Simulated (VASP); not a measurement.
# Li2HfN2 (P-3m1) in VASP: further runs

Li2HfN2 is run at these levels: PBEsol; tasks: single point.

All numbers are computed with VASP 6.6.1; they aren't measurements. Logs are shortened: lines on timing, memory, paths and dates and some standing lists are left out, and cuts for length are marked.

### 1 The cell of the first run

The structure is trigonal, space group P-3m1 (No. 164). Conventional cell: a = 3.237 Å, b = 3.237 Å, c = 5.424 Å, α = 90.00°, β = 90.00°, γ = 120.00°. Hf (site symmetry -3m) has 6 N at 2.22 Å and 6 Li at 2.79 Å within 2.9 Å. Li (site symmetry 3m) has 4 N at 2.07 to 2.15 Å and 3 Li at 2.26 Å within 2.7 Å. N (site symmetry 3m) has 4 Li at 2.07 to 2.15 Å and 3 Hf at 2.22 Å within 2.7 Å.

### 2 Single point, PBEsol

Input file INCAR:

```
SYSTEM = Li2HfN2
  PREC = Accurate
  ENCUT = 520
  EDIFF = 1E-7
  ISMEAR = 0
  SIGMA = 0.05
  LREAL = .FALSE.
  LASPH = .TRUE.
  NELM = 100
  ALGO = Normal
  ISIF = 2
  LWAVE = .FALSE.
  LCHARG = .FALSE.
  GGA = PS
  NBANDS = 21
```

Input file KPOINTS:

```
Automatic mesh
0
G
  10 10 6
  0 0 0
```

Input file POSCAR:

```
Li2HfN2
1.0
    3.2371201614      0.0000000000      0.0000000000
   -1.6185600807      2.8034282949      0.0000000000
    0.0000000000      0.0000000000      5.4235938532
Hf Li N
1 2 2
Direct
    0.0000000000      0.0000000000      0.0000000000
    0.6666666667      0.3333333333      0.3827885700
    0.3333333333      0.6666666667      0.6172114300
    0.6666666667      0.3333333333      0.7793848600
    0.3333333333      0.6666666667      0.2206151400
```

Potentials or basis: VASP PAW PBE potentials, release 64 (Hf_pv, Li_sv, N).

On the command line:

```sh
$ cat potpaw_PBE.64/Hf_pv/POTCAR potpaw_PBE.64/Li_sv/POTCAR potpaw_PBE.64/N/POTCAR > POTCAR
$ mpirun -np 1 vasp_std > vasp.out
```

OUTCAR:

```text
SYSTEM = Li2HfN2
   PREC = Accurate
   ENCUT = 520
   EDIFF = 1E-7
   ISMEAR = 0
   LREAL = .FALSE.
   LASPH = .TRUE.
   NELM = 100
   ISIF = 2
   GGA = PS

 ion  position               nearest neighbor table
   1  0.000  0.000  0.000-   4 2.22   5 2.22   4 2.22   5 2.22   4 2.22   5 2.22   2 2.79   3 2.79
                             3 2.79   2 2.79   2 2.79   3 2.79
   2  0.667  0.333  0.383-   5 2.07   5 2.07   5 2.07   4 2.15   3 2.26   3 2.26   3 2.26   1 2.79
                             1 2.79   1 2.79
   3  0.333  0.667  0.617-   4 2.07   4 2.07   4 2.07   5 2.15   2 2.26   2 2.26   2 2.26   1 2.79
                             1 2.79   1 2.79
   4  0.667  0.333  0.779-   3 2.07   3 2.07   3 2.07   2 2.15   1 2.22   1 2.22   1 2.22
   5  0.333  0.667  0.221-   2 2.07   2 2.07   2 2.07   3 2.15   1 2.22   1 2.22   1 2.22

  LATTYP: Found a hexagonal cell.
 ALAT       =     3.2371201614
 C/A-ratio  =     1.6754379148

  Lattice vectors:

 A1 = (   3.2371201614,   0.0000000000,   0.0000000000)
 A2 = (  -1.6185600807,   2.8034282949,   0.0000000000)
 A3 = (   0.0000000000,   0.0000000000,   5.4235938532)

Analysis of symmetry for initial positions (statically):
=====================================================================
 Subroutine PRICEL returns:
 Original cell was already a primitive cell.

 Routine SETGRP: Setting up the symmetry group for a
 hexagonal supercell.

 Subroutine GETGRP returns: Found 12 space group operations
 (whereof 12 operations were pure point group operations)
 out of a pool of 24 trial point group operations.

The static configuration has the point symmetry D_3d.

Analysis of symmetry for dynamics (positions and initial velocities):
=====================================================================
 Subroutine PRICEL returns:
 Original cell was already a primitive cell.

 Routine SETGRP: Setting up the symmetry group for a
 hexagonal supercell.

 Subroutine GETGRP returns: Found 12 space group operations
 (whereof 12 operations were pure point group operations)
 out of a pool of 24 trial point group operations.

The dynamic configuration has the point symmetry D_3d.

 Subroutine INISYM returns: Found 12 space group operations
 (whereof 12 operations are pure point group operations),
 and found     1 'primitive' translations

----------------------------------------------------------------------------------------

                                     Primitive cell

  volume of cell :      49.2193

  direct lattice vectors                    reciprocal lattice vectors
     3.237120161  0.000000000  0.000000000     0.308916552  0.178353055  0.000000000
    -1.618560081  2.803428295  0.000000000     0.000000000  0.356706109  0.000000000
     0.000000000  0.000000000  5.423593853     0.000000000  0.000000000  0.184379588

  length of vectors
     3.237120161  3.237120161  5.423593853     0.356706109  0.356706109  0.184379588

  position of ions in fractional coordinates (direct lattice)
     0.000000000  0.000000000  0.000000000
     0.666666667  0.333333333  0.382788570
     0.333333333  0.666666667  0.617211430
     0.666666667  0.333333333  0.779384860
     0.333333333  0.666666667  0.220615140

  ion indices of the primitive-cell ions
   primitive index   ion index
                 1           1
                 2           2
                 3           3
                 4           4
                 5           5

----------------------------------------------------------------------------------------

 KPOINTS: Automatic mesh

Automatic generation of k-mesh.
 Grid dimensions read from file:
 generate k-points for:   10   10    6

 Generating k-lattice:

  Cartesian coordinates                     Fractional coordinates (reciprocal lattice)
     0.030891655  0.017835305  0.000000000     0.100000000  0.000000000  0.000000000
     0.000000000  0.035670611  0.000000000     0.000000000  0.100000000  0.000000000
     0.000000000  0.000000000  0.030729931     0.000000000  0.000000000  0.166666667

  Length of vectors
     0.035670611  0.035670611  0.030729931

  Shift w.r.t. Gamma in fractional coordinates (k-lattice)
     0.000000000  0.000000000  0.000000000

 Subroutine IBZKPT returns following result:
 ===========================================

 Found     72 irreducible k-points:

 Following reciprocal coordinates:
            Coordinates               Weight
  0.000000  0.000000  0.000000      1.000000
  0.100000  0.000000  0.000000      6.000000
  0.200000  0.000000  0.000000      6.000000
  0.300000  0.000000  0.000000      6.000000
  0.400000  0.000000  0.000000      6.000000
  0.500000  0.000000  0.000000      3.000000
[... 16 lines left out ...]
  0.000000  0.400000  0.166667      6.000000
  0.500000  0.000000  0.166667      6.000000
 [... further k-points ...]
   k-points           NKPTS =     72   k-points in BZ     NKDIM =     72   number of bands    NBANDS=     21
   number of dos      NEDOS =    301   number of ions     NIONS =      5
   total plane-waves  NPLWV =  23040
   dimension x,y,z NGX =    24 NGY =   24 NGZ =   40
   dimension x,y,z NGXF=    48 NGYF=   48 NGZF=   80
   ions per type =               1   2   2
   NGX,Y,Z   is equivalent  to a cutoff of  12.33, 12.33, 12.26 a.u.
   NGXF,Y,Z  is equivalent  to a cutoff of  24.65, 24.65, 24.52 a.u.
 SYSTEM =  Li2HfN2
   PREC   = accura    normal or accurate (medium, high low for compatibility)
   ISTART =      0    job   : 0-new  1-cont  2-samecut
   ICHARG =      2    charge: 1-file 2-atom 10-const
   ISPIN  =      1    spin polarized calculation?
   LNONCOLLINEAR =      F non collinear calculations
   LSORBIT =      F    spin-orbit coupling
   LASPH  =      T    aspherical Exc in radial PAW
   ENCUT  =  520.0 eV  38.22 Ry    6.18 a.u.   6.02  6.02 10.08*2*pi/ulx,y,z
   NELM   =    100;   NELMIN=  2; NELMDL= -5     # of ELM steps
   EDIFF  = 0.1E-06   stopping-criterion for ELM
   LREAL  =      F    real-space projection
   EDIFFG = 0.1E-05   stopping-criterion for IOM
   NSW    =      0    number of steps for IOM
   IBRION =     -1    ionic relax: 0-MD 1-quasi-New 2-CG
   NFREE  =      0    steps in history (QN), initial steepest desc. (CG)
   ISIF   =      2    stress and relaxation
   ISYM   =      2    0-nonsym 1-usesym 2-fastsym
   POTIM  = 0.5000    time-step for ionic-motion
   TEBEG  =    0.0;   TEEND  =   0.0 temperature during run
   PSTRESS=    0.0 pullay stress
   NELECT =      26.0000    total number of electrons
   NUPDOWN=      -1.0000    fix difference up-down
   EMIN   =  10.00;   EMAX   =-10.00  energy-range for DOS
   EFERMI =   0.00;   METHOD = LEGACY
   ISMEAR =     0;   SIGMA  =   0.05  broadening in eV -4-tet -1-fermi 0-gaus
   EFERMI_NEDOS =   21; number of points for ismear=-14 and -15
   IALGO  =     38    algorithm
   IMIX   =      4    mixing-type and parameters
     AMIX     =   0.40;   BMIX     =  1.00
     AMIX_MAG =   1.60;   BMIX_MAG =  1.00
  volume/ion in A,a.u.               =       9.84        66.43
  Fermi-wavevector in a.u.,A,eV,Ry     =   1.323389  2.500842 23.828673  1.751358
  Thomas-Fermi vector in A             =   2.453000
   LORBIT       =      0    0 simple, 1 ext, 2 COOP (PROOUT), +10 PAW based schemes
   GGA     = PS    functional components
   LHFCALC =     F    Hartree Fock is set to
   AEXX    =    0.0000 exact exchange contribution
   IVDW    =     0    specifies the selected vdW correction
   LEPSILON=     F    determine dielectric tensor
   LRPA    =     F    only Hartree local field effects (RPA)
 non-spin polarized calculation
 Gauss-broadening in eV      SIGMA  =   0.05
  energy-cutoff  :      520.00
  volume of cell :       49.22
 maximum number of plane-waves:      1354
   NGX = 13   NGY = 13   NGZ = 21

 number of electron      26.0000013 magnetization

 Free energy of the ion-electron system (eV)
  ---------------------------------------------------
  ext. energy  EPLUGINS =         0.00000000
  ---------------------------------------------------
  free energy    TOTEN  =       -38.12067724 eV

  energy without entropy =      -38.12067724  energy(sigma->0) =      -38.12067724

 E-fermi :   4.5440     XC(G=0): -11.2646

 val. band max:        4.2255871746   @ k =   0.0000   0.0000   0.0000
 cond. band min:       6.0789104107   @ k =   0.5000   0.0000   0.5000
 fundamental gap:      1.8533232361
 Fermi energy:         4.5439771078

 k-point     1 :       0.0000    0.0000    0.0000
  band No.  band energies     occupation
      1     -39.5130      2.00000
      2     -39.3096      2.00000
      3     -25.5097      2.00000
      4     -25.0940      2.00000
      5     -25.0940      2.00000
      6      -9.7962      2.00000
[... 13 lines left out ...]
     20      11.9252      0.00000
     21      13.2208      0.00000

 k-point     2 :       0.1000    0.0000    0.0000
  band No.  band energies     occupation
      1     -39.5077      2.00000
      2     -39.3131      2.00000
      3     -25.4968      2.00000
      4     -25.1598      2.00000
      5     -25.1077      2.00000
      6      -9.6405      2.00000
[... 13 lines left out ...]
     20      12.7120      0.00000
     21      13.2183      0.00000

 k-point     3 :       0.2000    0.0000    0.0000
  band No.  band energies     occupation
      1     -39.4926      2.00000
      2     -39.3233      2.00000
      3     -25.4634      2.00000
      4     -25.3274      2.00000
      5     -25.1432      2.00000
      6      -9.2370      2.00000
[... 13 lines left out ...]
     20      13.0276      0.00000
     21      14.2936      0.00000
[... 457 lines left out ...]
 k-point    23 :       0.0000    0.4000    0.1667
  band No.  band energies     occupation
      1     -39.4474      2.00000
      2     -39.3574      2.00000
      3     -25.6850      2.00000
      4     -25.3847      2.00000
      5     -25.2217      2.00000
      6      -8.7552      2.00000
[... 13 lines left out ...]
     20      14.3435      0.00000
     21      15.0775      0.00000

 k-point    24 :       0.5000    0.0000    0.1667
  band No.  band energies     occupation
      1     -39.4352      2.00000
      2     -39.3676      2.00000
      3     -25.7432      2.00000
      4     -25.3715      2.00000
      5     -25.2350      2.00000
      6      -8.7786      2.00000
[... 13 lines left out ...]
     20      14.2860      0.00000
     21      14.8811      0.00000

 [... further k-points ...]

------------------------ aborting loop because EDIFF is reached ----------------------------------------

  FORCE on cell =-STRESS in cart. coord.  units (eV):
  Direction    XX          YY          ZZ          XY          YZ          ZX
  --------------------------------------------------------------------------------------
  -------------------------------------------------------------------------------------
  Total       -0.6952567     -0.6952567     -0.4082729      0.0000000      0.0000000     -0.0000000
  in kB      -22.6318651    -22.6318651    -13.2900233      0.0000000      0.0000000     -0.0000000
  external PRESSURE =     -19.5179179 kB  Pullay stress =       0.0000000 kB

 VOLUME and BASIS-vectors are now :
 -----------------------------------------------------------------------------
  energy-cutoff  :      520.00
  volume of cell :       49.22
      direct lattice vectors                 reciprocal lattice vectors
     3.237120161  0.000000000  0.000000000     0.308916552  0.178353055  0.000000000
    -1.618560081  2.803428295  0.000000000     0.000000000  0.356706109  0.000000000
     0.000000000  0.000000000  5.423593853     0.000000000  0.000000000  0.184379588

 POSITION                                       TOTAL-FORCE (eV/Angst)
 -----------------------------------------------------------------------------------
      0.00000      0.00000      0.00000         0.000000      0.000000      0.000000
      1.61856      0.93448      2.07609        -0.000000     -0.000000     -0.038044
     -0.00000      1.86895      3.34750         0.000000      0.000000      0.038044
      1.61856      0.93448      4.22707         0.000000     -0.000000      0.085521
     -0.00000      1.86895      1.19653        -0.000000      0.000000     -0.085521
 -----------------------------------------------------------------------------------
    total drift:                                0.000000      0.000000     -0.000000

  FREE ENERGIE OF THE ION-ELECTRON SYSTEM (eV)
  ---------------------------------------------------
  free  energy   TOTEN  =       -38.1206772431 eV

  energy  without entropy=      -38.1206772431  energy(sigma->0) =      -38.12067724
```

Wall time 71 s (1 thread of AMD EPYC 7R13 (Zen 3), shared host); peak memory 0.18 GiB.

Results:

```yaml
Free_energy: -38.1207 eV
Largest_force: 0.086 eV/Å
Band_gap_on_the_k_mesh: 1.85 eV, indirect (least direct gap 2.66 eV)
```

Forces in eV/Å, atoms in the order of the input:
```
Hf   0.000  0.000  0.000
Li   0.000  0.000 -0.038
Li   0.000  0.000  0.038
N    0.000  0.000  0.086
N    0.000  0.000 -0.086
```

Caveat: the cutoff is under 1.25 times the usual one of these potentials, so pressure, stress and relaxed cells hold a basis-set (Pulay) error; the PAW data sets were made with another functional, which shifts forces and pressure a little; spin-orbit coupling is left out, which moves the levels of the heavy elements. PBEsol gaps usually lie below the measured ones, often by a third to a half.

(Part 1 of 2 ends here.)
